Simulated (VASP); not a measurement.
# K8Mg7PbF24 (a cell with a defect) in VASP: single point with PBEsol

Aim: the single point of K8Mg7PbF24 (a cell with a defect) with PBEsol.

Everything below comes from runs of VASP 6.6.1. Logs are shortened: lines on timing, memory, paths and dates and some standing lists are left out, and cuts for length are marked.

### Step 1. The cell of the first run

The cell holds a defect, 40 atoms: a = 7.972 Å, b = 7.972 Å, c = 7.972 Å, α = 90.00°, β = 90.00°, γ = 90.00°.

### Step 2. Single point, PBEsol

INCAR

```
PREC = Accurate
ENCUT = 520
EDIFF = 1E-6
ISMEAR = 0
SIGMA = 0.01
LREAL = Auto
LASPH = True
NELM = 100
ALGO = Normal
ISIF = 2
LWAVE = False
LCHARG = True
GGA = PS
LELF = True
LVHAR = True
NBANDS = 160
LUSENCCL = False
```

KPOINTS

```
Automatic mesh
0
Gamma
  2 2 2
```

POSCAR

```
K8Mg7PbF24
1.0
    7.9718000000      0.0000000000      0.0000000000
    0.0000000000      7.9718000000      0.0000000000
    0.0000000000      0.0000000000      7.9718000000
K Pb Mg F
8 1 7 24
Direct
    0.2550320967      0.2550320967      0.2550320967
    0.2550320967      0.2550320967      0.7449679033
    0.2550320967      0.7449679033      0.2550320967
    0.2550320967      0.7449679033      0.7449679033
    0.7449679033      0.2550320967      0.2550320967
    0.7449679033      0.2550320967      0.7449679033
    0.7449679033      0.7449679033      0.2550320967
    0.7449679033      0.7449679033      0.7449679033
    0.0000000000      0.0000000000      0.0000000000
    0.0000000000      0.0000000000      0.5000000000
    0.0000000000      0.5000000000      0.0000000000
    0.0000000000      0.5000000000      0.5000000000
    0.5000000000      0.0000000000      0.0000000000
    0.5000000000      0.0000000000      0.5000000000
    0.5000000000      0.5000000000      0.0000000000
    0.5000000000      0.5000000000      0.5000000000
    0.2761840332      0.0000000000      0.0000000000
    0.2529504035      0.0000000000      0.5000000000
    0.2529504035      0.5000000000      0.0000000000
    0.2514332034      0.5000000000      0.5000000000
    0.7238159668      0.0000000000      0.0000000000
    0.7470495965      0.0000000000      0.5000000000
    0.7470495965      0.5000000000      0.0000000000
    0.7485667966      0.5000000000      0.5000000000
    0.0000000000      0.2761840332      0.0000000000
    0.0000000000      0.2529504035      0.5000000000
    0.0000000000      0.7238159668      0.0000000000
    0.0000000000      0.7470495965      0.5000000000
    0.5000000000      0.2529504035      0.0000000000
    0.5000000000      0.2514332034      0.5000000000
    0.5000000000      0.7470495965      0.0000000000
    0.5000000000      0.7485667966      0.5000000000
    0.0000000000      0.0000000000      0.2761840332
    0.0000000000      0.0000000000      0.7238159668
    0.0000000000      0.5000000000      0.2529504035
    0.0000000000      0.5000000000      0.7470495965
    0.5000000000      0.0000000000      0.2529504035
    0.5000000000      0.0000000000      0.7470495965
    0.5000000000      0.5000000000      0.2514332034
    0.5000000000      0.5000000000      0.7485667966
```

Potentials or basis: VASP PAW PBE potentials, release 64 (K_sv, Pb_d, Mg, F).

Launch:

```console
> cat potpaw_PBE.64/K_sv/POTCAR potpaw_PBE.64/Pb_d/POTCAR potpaw_PBE.64/Mg/POTCAR potpaw_PBE.64/F/POTCAR > POTCAR
> mpirun -np 1 vasp_std > vasp.out
```

OUTCAR:

```text
PREC = Accurate
   ENCUT = 520
   EDIFF = 1E-6
   ISMEAR = 0
   LREAL = Auto
   LASPH = True
   NELM = 100
   ISIF = 2
   GGA = PS

 ion  position               nearest neighbor table
   1  0.255  0.255  0.255-  20 2.76  30 2.76  39 2.76  19 2.82  35 2.82  37 2.82  29 2.82  26 2.82
                            18 2.82  16 3.38  12 3.43  14 3.43  15 3.43  11 3.48  10 3.48  13 3.48
   2  0.255  0.255  0.745-  20 2.76  30 2.76  40 2.76  19 2.82  36 2.82  38 2.82  29 2.82  26 2.82
                            18 2.82  16 3.38  12 3.43  14 3.43  15 3.43  11 3.48  10 3.48  13 3.48
   3  0.255  0.745  0.255-  20 2.76  32 2.76  39 2.76  19 2.82  35 2.82  37 2.82  31 2.82  28 2.82
                            18 2.82  16 3.38  12 3.43  14 3.43  15 3.43  11 3.48  10 3.48  13 3.48
   4  0.255  0.745  0.745-  20 2.76  32 2.76  40 2.76  19 2.82  36 2.82  38 2.82  31 2.82  28 2.82
                            18 2.82  16 3.38  12 3.43  14 3.43  15 3.43  11 3.48  10 3.48  13 3.48
   5  0.745  0.255  0.255-  24 2.76  30 2.76  39 2.76  23 2.82  35 2.82  37 2.82  29 2.82  26 2.82
                            22 2.82  16 3.38  12 3.43  14 3.43  15 3.43  11 3.48  10 3.48  13 3.48
   6  0.745  0.255  0.745-  24 2.76  30 2.76  40 2.76  23 2.82  36 2.82  38 2.82  29 2.82  26 2.82
                            22 2.82  16 3.38  12 3.43  14 3.43  15 3.43  11 3.48  10 3.48  13 3.48
   7  0.745  0.745  0.255-  24 2.76  32 2.76  39 2.76  23 2.82  35 2.82  37 2.82  31 2.82  28 2.82
                            22 2.82  16 3.38  12 3.43  14 3.43  15 3.43  11 3.48  10 3.48  13 3.48
   8  0.745  0.745  0.745-  24 2.76  32 2.76  40 2.76  23 2.82  36 2.82  38 2.82  31 2.82  28 2.82
                            22 2.82  16 3.38  12 3.43  14 3.43  15 3.43  11 3.48  10 3.48  13 3.48
   9  0.000  0.000  0.000-  17 2.20  21 2.20  25 2.20  27 2.20  33 2.20  34 2.20   7 3.52   8 3.52
[... 25 lines left out ...]
  27  0.000  0.724  0.000-  11 1.78   9 2.20
  28  0.000  0.747  0.500-  12 1.97  10 2.02   7 2.82   8 2.82   3 2.82   4 2.82
  29  0.500  0.253  0.000-  15 1.97  13 2.02   5 2.82   6 2.82   1 2.82   2 2.82
  30  0.500  0.251  0.500-  16 1.98  14 2.00   5 2.76   6 2.76   1 2.76   2 2.76
  31  0.500  0.747  0.000-  15 1.97  13 2.02   7 2.82   8 2.82   3 2.82   4 2.82
  32  0.500  0.749  0.500-  16 1.98  14 2.00   7 2.76   8 2.76   3 2.76   4 2.76
  33  0.000  0.000  0.276-  10 1.78   9 2.20
  34  0.000  0.000  0.724-  10 1.78   9 2.20
  35  0.000  0.500  0.253-  12 1.97  11 2.02   5 2.82   7 2.82   1 2.82   3 2.82
  36  0.000  0.500  0.747-  12 1.97  11 2.02   6 2.82   8 2.82   2 2.82   4 2.82
  37  0.500  0.000  0.253-  14 1.97  13 2.02   5 2.82   7 2.82   1 2.82   3 2.82
  38  0.500  0.000  0.747-  14 1.97  13 2.02   6 2.82   8 2.82   2 2.82   4 2.82
  39  0.500  0.500  0.251-  16 1.98  15 2.00   5 2.76   7 2.76   1 2.76   3 2.76
  40  0.500  0.500  0.749-  16 1.98  15 2.00   6 2.76   8 2.76   2 2.76   4 2.76

  LATTYP: Found a simple cubic cell.
 ALAT       =     7.9718000000

  Lattice vectors:

 A1 = (   7.9718000000,   0.0000000000,   0.0000000000)
 A2 = (   0.0000000000,   7.9718000000,   0.0000000000)
 A3 = (   0.0000000000,   0.0000000000,   7.9718000000)

Analysis of symmetry for initial positions (statically):
=====================================================================
 Subroutine PRICEL returns:
 Original cell was already a primitive cell.

 Routine SETGRP: Setting up the symmetry group for a
 simple cubic supercell.

 Subroutine GETGRP returns: Found 48 space group operations
 (whereof 48 operations were pure point group operations)
 out of a pool of 48 trial point group operations.

The static configuration has the point symmetry O_h .

Analysis of symmetry for dynamics (positions and initial velocities):
=====================================================================
 Subroutine PRICEL returns:
 Original cell was already a primitive cell.

 Routine SETGRP: Setting up the symmetry group for a
 simple cubic supercell.

 Subroutine GETGRP returns: Found 48 space group operations
 (whereof 48 operations were pure point group operations)
 out of a pool of 48 trial point group operations.

The dynamic configuration has the point symmetry O_h .

 Subroutine INISYM returns: Found 48 space group operations
 (whereof 48 operations are pure point group operations),
 and found     1 'primitive' translations

----------------------------------------------------------------------------------------

                                     Primitive cell

  volume of cell :     506.6047

  direct lattice vectors                    reciprocal lattice vectors
     7.971800000  0.000000000  0.000000000     0.125442184  0.000000000  0.000000000
     0.000000000  7.971800000  0.000000000     0.000000000  0.125442184  0.000000000
[... 101 lines left out ...]
     0.062721092  0.000000000  0.000000000     0.500000000  0.000000000  0.000000000
     0.000000000  0.062721092  0.000000000     0.000000000  0.500000000  0.000000000
     0.000000000  0.000000000  0.062721092     0.000000000  0.000000000  0.500000000

  Length of vectors
     0.062721092  0.062721092  0.062721092

  Shift w.r.t. Gamma in fractional coordinates (k-lattice)
     0.000000000  0.000000000  0.000000000

 Subroutine IBZKPT returns following result:
 ===========================================

 Found      4 irreducible k-points:

 Following reciprocal coordinates:
            Coordinates               Weight
  0.000000  0.000000  0.000000      1.000000
  0.500000  0.000000  0.000000      3.000000
  0.500000  0.500000  0.000000      3.000000
  0.500000  0.500000  0.500000      1.000000
   k-points           NKPTS =      4   k-points in BZ     NKDIM =      4   number of bands    NBANDS=    160
   number of dos      NEDOS =    301   number of ions     NIONS =     40
   total plane-waves  NPLWV = 216000
   dimension x,y,z NGX =    60 NGY =   60 NGZ =   60
   dimension x,y,z NGXF=   120 NGYF=  120 NGZF=  120
   ions per type =               8   1   7  24
   NGX,Y,Z   is equivalent  to a cutoff of  12.51, 12.51, 12.51 a.u.
   NGXF,Y,Z  is equivalent  to a cutoff of  25.03, 25.03, 25.03 a.u.
 SYSTEM =  unknown system
   PREC   = accura    normal or accurate (medium, high low for compatibility)
   ISTART =      0    job   : 0-new  1-cont  2-samecut
   ICHARG =      2    charge: 1-file 2-atom 10-const
   ISPIN  =      1    spin polarized calculation?
   LNONCOLLINEAR =      F non collinear calculations
   LSORBIT =      F    spin-orbit coupling
   LASPH  =      T    aspherical Exc in radial PAW
   ENCUT  =  520.0 eV  38.22 Ry    6.18 a.u.  14.82 14.82 14.82*2*pi/ulx,y,z
   NELM   =    100;   NELMIN=  2; NELMDL= -5     # of ELM steps
   EDIFF  = 0.1E-05   stopping-criterion for ELM
   LREAL  =      T    real-space projection
   EDIFFG = 0.1E-04   stopping-criterion for IOM
   NSW    =      0    number of steps for IOM
   IBRION =     -1    ionic relax: 0-MD 1-quasi-New 2-CG
   NFREE  =      0    steps in history (QN), initial steepest desc. (CG)
   ISIF   =      2    stress and relaxation
   ISYM   =      2    0-nonsym 1-usesym 2-fastsym
   POTIM  = 0.5000    time-step for ionic-motion
   TEBEG  =    0.0;   TEEND  =   0.0 temperature during run
   PSTRESS=    0.0 pullay stress
   NELECT =     268.0000    total number of electrons
   NUPDOWN=      -1.0000    fix difference up-down
   EMIN   =  10.00;   EMAX   =-10.00  energy-range for DOS
   EFERMI =   0.00;   METHOD = LEGACY
   ISMEAR =     0;   SIGMA  =   0.01  broadening in eV -4-tet -1-fermi 0-gaus
   EFERMI_NEDOS =   21; number of points for ismear=-14 and -15
   IALGO  =     38    algorithm
   IMIX   =      4    mixing-type and parameters
     AMIX     =   0.40;   BMIX     =  1.00
     AMIX_MAG =   1.60;   BMIX_MAG =  1.00
  volume/ion in A,a.u.               =      12.67        85.47
  Fermi-wavevector in a.u.,A,eV,Ry     =   1.324027  2.502047 23.851644  1.753046
  Thomas-Fermi vector in A             =   2.453591
   LORBIT       =      0    0 simple, 1 ext, 2 COOP (PROOUT), +10 PAW based schemes
   GGA     = PS    functional components
   LHFCALC =     F    Hartree Fock is set to
   AEXX    =    0.0000 exact exchange contribution
   IVDW    =     0    specifies the selected vdW correction
   LEPSILON=     F    determine dielectric tensor
   LRPA    =     F    only Hartree local field effects (RPA)
 non-spin polarized calculation
 Gauss-broadening in eV      SIGMA  =   0.01
  energy-cutoff  :      520.00
  volume of cell :      506.60
 maximum number of plane-waves:     13704
 NGX is ok and might be reduce to    60
   NGX = 29   NGY = 29   NGZ = 29

 number of electron     267.9999747 magnetization

 Free energy of the ion-electron system (eV)
  ---------------------------------------------------
  ext. energy  EPLUGINS =         0.00000000
  ---------------------------------------------------
  free energy    TOTEN  =      -197.43217113 eV

  energy without entropy =     -197.43217113  energy(sigma->0) =     -197.43217113

 E-fermi :   1.5565     XC(G=0): -10.0888

 val. band max:        1.5083192314   @ k =   0.5000   0.5000   0.5000
 cond. band min:       6.3379579326   @ k =   0.0000   0.0000   0.0000
 fundamental gap:      4.8296387012
 Fermi energy:         1.5565263416

 k-point     1 :       0.0000    0.0000    0.0000
  band No.  band energies     occupation
      1     -26.8636      2.00000
      2     -26.8326      2.00000
      3     -26.8326      2.00000
      4     -26.8326      2.00000
      5     -26.8108      2.00000
      6     -26.8108      2.00000
[... 585 lines left out ...]
    145       9.5572      0.00000
    146       9.9031      0.00000
 [bands above 146 left out]

------------------------ aborting loop because EDIFF is reached ----------------------------------------

  FORCE on cell =-STRESS in cart. coord.  units (eV):
  Direction    XX          YY          ZZ          XY          YZ          ZX
  --------------------------------------------------------------------------------------
  -------------------------------------------------------------------------------------
  Total       22.4991833     22.4991833     22.4991833     -0.0000000     -0.0000000      0.0000000
  in kB       71.1554474     71.1554474     71.1554474     -0.0000000     -0.0000000      0.0000000
  external PRESSURE =      71.1554474 kB  Pullay stress =       0.0000000 kB

 VOLUME and BASIS-vectors are now :
 -----------------------------------------------------------------------------
  energy-cutoff  :      520.00
  volume of cell :      506.60
      direct lattice vectors                 reciprocal lattice vectors
     7.971800000  0.000000000  0.000000000     0.125442184  0.000000000  0.000000000
     0.000000000  7.971800000  0.000000000     0.000000000  0.125442184  0.000000000
     0.000000000  0.000000000  7.971800000     0.000000000  0.000000000  0.125442184

 POSITION                                       TOTAL-FORCE (eV/Angst)
 -----------------------------------------------------------------------------------
      2.03306      2.03306      2.03306        -0.005152     -0.005152     -0.005152
      2.03306      2.03306      5.93874        -0.005152     -0.005152      0.005152
      2.03306      5.93874      2.03306        -0.005152      0.005152     -0.005152
      2.03306      5.93874      5.93874        -0.005152      0.005152      0.005152
      5.93874      2.03306      2.03306         0.005152     -0.005152     -0.005152
      5.93874      2.03306      5.93874         0.005152     -0.005152      0.005152
[... 32 lines left out ...]
      3.98590      3.98590      2.00438         0.000000     -0.000000      0.000837
      3.98590      3.98590      5.96742        -0.000000     -0.000000     -0.000837
 -----------------------------------------------------------------------------------
    total drift:                                0.000000      0.000000     -0.000000

  FREE ENERGIE OF THE ION-ELECTRON SYSTEM (eV)
  ---------------------------------------------------
  free  energy   TOTEN  =      -197.4321711273 eV

  energy  without entropy=     -197.4321711273  energy(sigma->0) =     -197.43217113
```

It took 71 s on 1 × NVIDIA H100 80GB with 1 thread of Intel Xeon Platinum 8481C at 2.70GHz (Sapphire Rapids), shared host; peak memory 1.5 GiB.

Results:

| Property | Result |
| --- | --- |
| Free energy | -197.4322 eV |
| Pressure | 7.1 GPa |
| Largest force | 0.009 eV/Å |
| Band gap on the k mesh | 4.83 eV |

Forces on the atoms (eV/Å):
```
K   -0.005 -0.005 -0.005
K   -0.005 -0.005  0.005
K   -0.005  0.005 -0.005
K   -0.005  0.005  0.005
K    0.005 -0.005 -0.005
K    0.005 -0.005  0.005
K    0.005  0.005 -0.005
K    0.005  0.005  0.005
Pb   0.000  0.000  0.000
Mg   0.000  0.000  0.000
Mg   0.000  0.000  0.000
Mg   0.000  0.000  0.000
Mg   0.000  0.000  0.000
Mg   0.000  0.000  0.000
Mg   0.000  0.000  0.000
Mg   0.000  0.000  0.000
F    0.003  0.000  0.000
F   -0.002  0.000  0.000
F   -0.002  0.000  0.000
F    0.001  0.000  0.000
F   -0.003  0.000  0.000
F    0.002  0.000  0.000
F    0.002  0.000  0.000
F   -0.001  0.000  0.000
F    0.000  0.003  0.000
F    0.000 -0.002  0.000
F    0.000 -0.003  0.000
F    0.000  0.002  0.000
F    0.000 -0.002  0.000
F    0.000  0.001  0.000
F    0.000  0.002  0.000
F    0.000 -0.001  0.000
F    0.000  0.000  0.003
F    0.000  0.000 -0.003
F    0.000  0.000 -0.002
F    0.000  0.000  0.002
F    0.000  0.000 -0.002
F    0.000  0.000  0.002
F    0.000  0.000  0.001
F    0.000  0.000 -0.001
```

Caveat: the PAW data sets were made with another functional, which shifts forces and pressure a little; spin-orbit coupling is left out, which moves the levels of the heavy elements.
